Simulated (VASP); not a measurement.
# A vacancy on the Se site in PtSe2 (Sudovikovite), part 2 of 5

Aim: the formation energy and local structure of a vacancy on the Se site in PtSe2 (Sudovikovite). The start is a cell from a database of measured crystal structures.

VASP 6.6.1, plane waves and PAW; the level of theory is named at each step.

So far. Step 2 (The host at zero pressure): The run ended after 13 ionic steps, 0.039 eV below its first step, once forces and stress met EDIFFG = -0.02. Step 2 (The host at zero pressure): An edge changed by 5 % against the database cell. In a metal the coarse mesh may share the blame.

The database entry behind the starting cell has ideal inner coordinates that were not refined, so it need not match the best structure at ambient conditions.

## 3. The supercell without the defect

Level of this step: LDA; plane waves and PAW (Pt, Se) (VASP).

System of this step: PtSe2 (Sudovikovite). The structure is trigonal, space group P-3m1 (No. 164). The conventional cell has a = 3.736 Å, b = 3.736 Å, c = 4.800 Å, α = 90.00°, β = 90.00°, γ = 120.00°. Nearest to Pt lie 6 Se at 2.50 Å. Nearest to Se lie 3 Pt at 2.50 Å. Farther neighbours and most contacts between anions are not listed.

The same cell, mesh and cutoff without the defect give the energy to subtract and, in a gapped host, the band edges to count from, so that most errors cancel.

INCAR

```
SYSTEM = PtSe2
PREC = Normal
ENCUT = 300
EDIFF = 1E-05
NELM = 120
ISMEAR = 1
SIGMA = 0.2
LREAL = Auto
ALGO = Fast
GGA = CA
NBANDS = 160
LASPH = .TRUE.
LORBIT = 11
LWAVE = .FALSE.
LCHARG = .FALSE.
KPAR = 4
```

POSCAR

```
PtSe2
1.0
   -5.6036780825      3.2352850494      4.8004896170
    5.6036780825     -3.2352850494      4.8004896170
    5.6036780823      9.7058551482    -14.4014688510
Pt Se
12 24
Direct
    0.0000000000      0.0000000000      0.0000000000
    0.5000000000      0.5000000000      0.0000000000
    0.5000000000      0.0000000000      0.1666666667
    0.0000000000      0.5000000000      0.1666666667
    0.0000000000      0.0000000000      0.3333333333
    0.5000000000      0.5000000000      0.3333333333
    0.5000000000      0.0000000000      0.5000000000
    0.0000000000      0.5000000000      0.5000000000
    0.0000000000      0.0000000000      0.6666666667
    0.5000000000      0.5000000000      0.6666666667
    0.5000000000      0.0000000000      0.8333333333
    0.0000000000      0.5000000000      0.8333333333
    0.5344865625      0.7011532292      0.1666666667
    0.0344865625      0.2011532292      0.1666666667
    0.0344865625      0.7011532292      0.3333333333
    0.5344865625      0.2011532292      0.3333333333
    0.5344865625      0.7011532292      0.5000000000
    0.0344865625      0.2011532292      0.5000000000
    0.0344865625      0.7011532292      0.6666666667
    0.5344865625      0.2011532292      0.6666666667
    0.5344865625      0.7011532292      0.8333333333
    0.0344865625      0.2011532292      0.8333333333
    0.0344865625      0.7011532292      0.0000000000
    0.5344865625      0.2011532292      0.0000000000
    0.4655134375      0.2988467708      0.1666666667
    0.9655134375      0.7988467708      0.1666666667
    0.9655134375      0.2988467708      0.3333333333
    0.4655134375      0.7988467708      0.3333333333
    0.4655134375      0.2988467708      0.5000000000
    0.9655134375      0.7988467708      0.5000000000
    0.9655134375      0.2988467708      0.6666666667
    0.4655134375      0.7988467708      0.6666666667
    0.4655134375      0.2988467708      0.8333333333
    0.9655134375      0.7988467708      0.8333333333
    0.9655134375      0.2988467708      0.0000000000
    0.4655134375      0.7988467708      0.0000000000
```

KPOINTS

```
Automatic mesh
0
Gamma
4 4 4
0 0 0
```

Potentials, in the order of the species: Pt and Se (LDA family, release 64).

Launch:

```
mpirun -np 4 vasp_std
```

The log of the run:

```text
[banner, memory and clock lines left out]
running    4 mpi-ranks, on    1 nodes
 distrk:  each k-point on    1 cores,    4 groups
 distr:  one band on    1 cores,    1 groups

 POSCAR found type information on POSCAR PtSe
 POSCAR found :  2 types and      36 ions
 LDA part: xc-table for (Slater(with rela. corr.)+CA(PZ))
 , standard interpolation
 POSCAR, INCAR and KPOINTS ok, starting setup
 FFT: planning ... GRIDC
 FFT: planning ... GRID_SOFT
 FFT: planning ... GRID
 WAVECAR not read
 entering main loop
       N       E                     dE             d eps       ncg     rms          rms(c)
DAV:   1     0.113994154826E+04    0.11399E+04   -0.87057E+04  7680   0.952E+02
DAV:   2    -0.123355144056E+03   -0.12633E+04   -0.12116E+04  9096   0.226E+02
DAV:   3    -0.212403733920E+03   -0.89049E+02   -0.85917E+02  8672   0.580E+01
DAV:   4    -0.214628512913E+03   -0.22248E+01   -0.22048E+01  8728   0.940E+00
DAV:   5    -0.214699312908E+03   -0.70800E-01   -0.70741E-01  9064   0.143E+00    0.451E+01
RMM:   6    -0.207677416753E+03    0.70219E+01   -0.51429E+01  7681   0.146E+01    0.269E+01
RMM:   7    -0.205571161659E+03    0.21063E+01   -0.78783E+00  7718   0.641E+00    0.123E+01
RMM:   8    -0.205137448999E+03    0.43371E+00   -0.75702E-01  7994   0.208E+00    0.171E+00
RMM:   9    -0.205117993449E+03    0.19456E-01   -0.26424E-01  8347   0.941E-01    0.546E-01
RMM:  10    -0.205119837046E+03   -0.18436E-02   -0.40212E-02  8393   0.443E-01    0.278E-01
RMM:  11    -0.205120888184E+03   -0.10511E-02   -0.18313E-02  8536   0.212E-01    0.200E-01
RMM:  12    -0.205120520760E+03    0.36742E-03   -0.36204E-03  8347   0.122E-01    0.504E-02
RMM:  13    -0.205120621873E+03   -0.10111E-03   -0.11001E-03  9271   0.420E-02    0.195E-02
RMM:  14    -0.205120627513E+03   -0.56401E-05   -0.96409E-05  7674   0.192E-02
   1 F= -.20512063E+03 E0= -.20511995E+03  d E =-.204603E-02
```

It took 3 min on 4 MPI ranks of Intel Xeon 6975P-C (Granite Rapids), shared host; peak memory 3 GiB.

From OUTCAR (step 3):

```text
  LATTYP: Found a face centered orthorhombic cell.
 ALAT       =     9.6009792340
 B/A-ratio  =     1.3478979469
 C/A-ratio  =     2.3346277274

 Subroutine GETGRP returns: Found  4 space group operations
 (whereof  4 operations were pure point group operations)

The static configuration has the point symmetry C_2h.

 Found     24 irreducible k-points:

   k-points           NKPTS =     24   k-points in BZ     NKDIM =     24   number of bands    NBANDS=    160

   dimension x,y,z NGX =    36 NGY =   36 NGZ =   80
   dimension x,y,z NGXF=    72 NGYF=   72 NGZF=  160

   ENCUT  =  300.0 eV  22.05 Ry    4.70 a.u.  11.38 11.38 25.77*2*pi/ulx,y,z

   NELECT =     264.0000    total number of electrons

 E-fermi :   7.0186

 k-point     1 :       0.0000    0.0000    0.0000
  band No.  band energies     occupation
    ...
    131       6.6976      2.04565
    132       6.9914      1.22852
    133       6.9914      1.22842
    134       6.9925      1.21886
    135       6.9925      1.21885
    136       7.1300      0.20082
    137       7.1300      0.20067
    138       7.1300      0.20066
    139       7.1300      0.20057
    140       7.5409     -0.00139
    ...

 k-point     2 :       0.2500    0.0000    0.0000
  band No.  band energies     occupation
    ...
    130       6.3861      2.00007
    131       6.9680      1.41395
    132       7.0127      1.05059
    133       7.0133      1.04567
    134       7.0255      0.94202
    135       7.1895     -0.00535
    136       7.1905     -0.00732
    137       7.2008     -0.02635
    138       7.3596     -0.03666
    139       7.5951     -0.00035
    ...

  Total        0.4335594      0.5159290     -2.3974161      0.0713342      0.0238732     -0.0413493
  in kB        0.9976952      1.1872421     -5.5168699      0.1641524      0.0549363     -0.0951520
  external PRESSURE =      -1.1106442 kB  Pullay stress =       0.0000000 kB

  energy-cutoff  :      300.00
  volume of cell :      696.24
      direct lattice vectors                 reciprocal lattice vectors
    -5.603678083  3.235285049  4.800489617     0.000000000  0.154545888  0.104156042
     5.603678083 -3.235285049  4.800489617     0.133840665  0.077272944  0.104156042
     5.603678082  9.705855148-14.401468851     0.044613555  0.077272944  0.000000000

 POSITION                                       TOTAL-FORCE (eV/Angst)
 -----------------------------------------------------------------------------------
      0.00000      0.00000      0.00000        -0.000000     -0.000000      0.000000
      0.00000      0.00000      4.80049        -0.000000     -0.000000      0.000000
     -1.86789      3.23529     -0.00000        -0.000000     -0.000000      0.000000
      3.73579      0.00000     -0.00000        -0.000000     -0.000000      0.000000
      1.86789      3.23529     -4.80049        -0.000000     -0.000000      0.000000
      1.86789      3.23529      0.00000        -0.000000     -0.000000      0.000000
     -0.00000      6.47057     -4.80049        -0.000000     -0.000000      0.000000
      5.60368      3.23529     -4.80049        -0.000000     -0.000000      0.000000
      3.73579      6.47057     -9.60098        -0.000000     -0.000000      0.000000
      3.73579      6.47057     -4.80049        -0.000000     -0.000000      0.000000
      1.86789      9.70586     -9.60098        -0.000000     -0.000000      0.000000
      7.47157      6.47057     -9.60098        -0.000000     -0.000000      0.000000
      1.86789      1.07843      3.53143         0.009087     -0.005246      0.014963
      1.86789      1.07843     -1.26906         0.009087     -0.005246      0.014963
      5.60368      1.07843     -1.26906         0.009087     -0.005246      0.014963
     -0.00000      4.31371     -1.26906         0.009087     -0.005246      0.014963
      3.73579      4.31371     -1.26906         0.009087     -0.005246      0.014963
      3.73579      4.31371     -6.06955         0.009087     -0.005246      0.014963
      7.47157      4.31371     -6.06955         0.009087     -0.005246      0.014963
      1.86789      7.54900     -6.06955         0.009087     -0.005246      0.014963
      5.60368      7.54900     -6.06955         0.009087     -0.005246      0.014963
      5.60368      7.54900    -10.87004         0.009087     -0.005246      0.014963
      3.73579     -2.15686      3.53143         0.009087     -0.005246      0.014963
     -1.86789      1.07843      3.53143         0.009087     -0.005246      0.014963
     -0.00000      2.15686      1.26906        -0.009087      0.005246     -0.014963
     -0.00000      2.15686      6.06955        -0.009087      0.005246     -0.014963
     -1.86789      5.39214      1.26906        -0.009087      0.005246     -0.014963
      3.73579      2.15686      1.26906        -0.009087      0.005246     -0.014963
      1.86789      5.39214     -3.53143        -0.009087      0.005246     -0.014963
      1.86789      5.39214      1.26906        -0.009087      0.005246     -0.014963
     -0.00000      8.62743     -3.53143        -0.009087      0.005246     -0.014963
      5.60368      5.39214     -3.53143        -0.009087      0.005246     -0.014963
      3.73579      8.62743     -8.33192        -0.009087      0.005246     -0.014963
      3.73579      8.62743     -3.53143        -0.009087      0.005246     -0.014963
     -3.73579      2.15686      6.06955        -0.009087      0.005246     -0.014963
      1.86789     -1.07843      6.06955        -0.009087      0.005246     -0.014963
 -----------------------------------------------------------------------------------
    total drift:                                0.000000      0.000000      0.000000

  FREE ENERGIE OF THE ION-ELECTRON SYSTEM (eV)
  ---------------------------------------------------
  free  energy   TOTEN  =      -205.1206275128 eV

  energy  without entropy=     -205.1185814825  energy(sigma->0) =     -205.11994550

 total charge
# of ion       s       p       d       tot
------------------------------------------
    1        0.689   0.702   8.053   9.445
    2        0.689   0.702   8.053   9.445
    3        0.689   0.702   8.053   9.445
    4        0.689   0.702   8.053   9.445
    5        0.689   0.702   8.053   9.445
    6        0.689   0.702   8.053   9.445
    7        0.689   0.702   8.053   9.445
    8        0.689   0.702   8.053   9.445
    9        0.689   0.702   8.053   9.445
   10        0.689   0.702   8.053   9.445
   11        0.689   0.702   8.053   9.445
   12        0.689   0.702   8.053   9.445
   13        1.492   2.224   0.075   3.792
   14        1.492   2.224   0.075   3.792
   15        1.492   2.224   0.075   3.792
   16        1.492   2.224   0.075   3.792
   17        1.492   2.224   0.075   3.792
   18        1.492   2.224   0.075   3.792
   19        1.492   2.224   0.075   3.792
   20        1.492   2.224   0.075   3.792
   21        1.492   2.224   0.075   3.792
   22        1.492   2.224   0.075   3.792
   23        1.492   2.224   0.075   3.792
   24        1.492   2.224   0.075   3.792
   25        1.492   2.224   0.075   3.792
   26        1.492   2.224   0.075   3.792
   27        1.492   2.224   0.075   3.792
   28        1.492   2.224   0.075   3.792
   29        1.492   2.224   0.075   3.792
   30        1.492   2.224   0.075   3.792
   31        1.492   2.224   0.075   3.792
   32        1.492   2.224   0.075   3.792
   33        1.492   2.224   0.075   3.792
   34        1.492   2.224   0.075   3.792
   35        1.492   2.224   0.075   3.792
   36        1.492   2.224   0.075   3.792
--------------------------------------------------
tot         44.073  61.813  98.447 204.333

[... 7 further parts left out ...]
```

This step gave:

```yaml
electronic_cycles: 14
electrons: 264
free_energy_toten: -205.1206 eV
energy_at_zero_smearing: -205.1199 eV
fermi_energy: 7.019 eV
```

The host is treated as a metal, as its relaxation found a gap under 0.3 eV or none, and only the neutral defect is run.

(Part 2 of 5 ends here.)

[Lines on the potential files, build, host, timing and source positions are cut from VASP's logs without a mark.]

[Logs are printed without paths, hosts, clocks, repeated set-up lines and the standing remarks that a program may print on its own settings, such as how far it seeks lower states.]

[Hosts, paths, dates, database ids (printed as entryN), source tags and the programs' standing remarks are cut or masked in the printed files.]

[In band tables of VASP the shares of atoms and orbitals are scaled to a sum of 1 inside the atoms' spheres.]

[Runs that stopped without an error message from VASP are left out.]
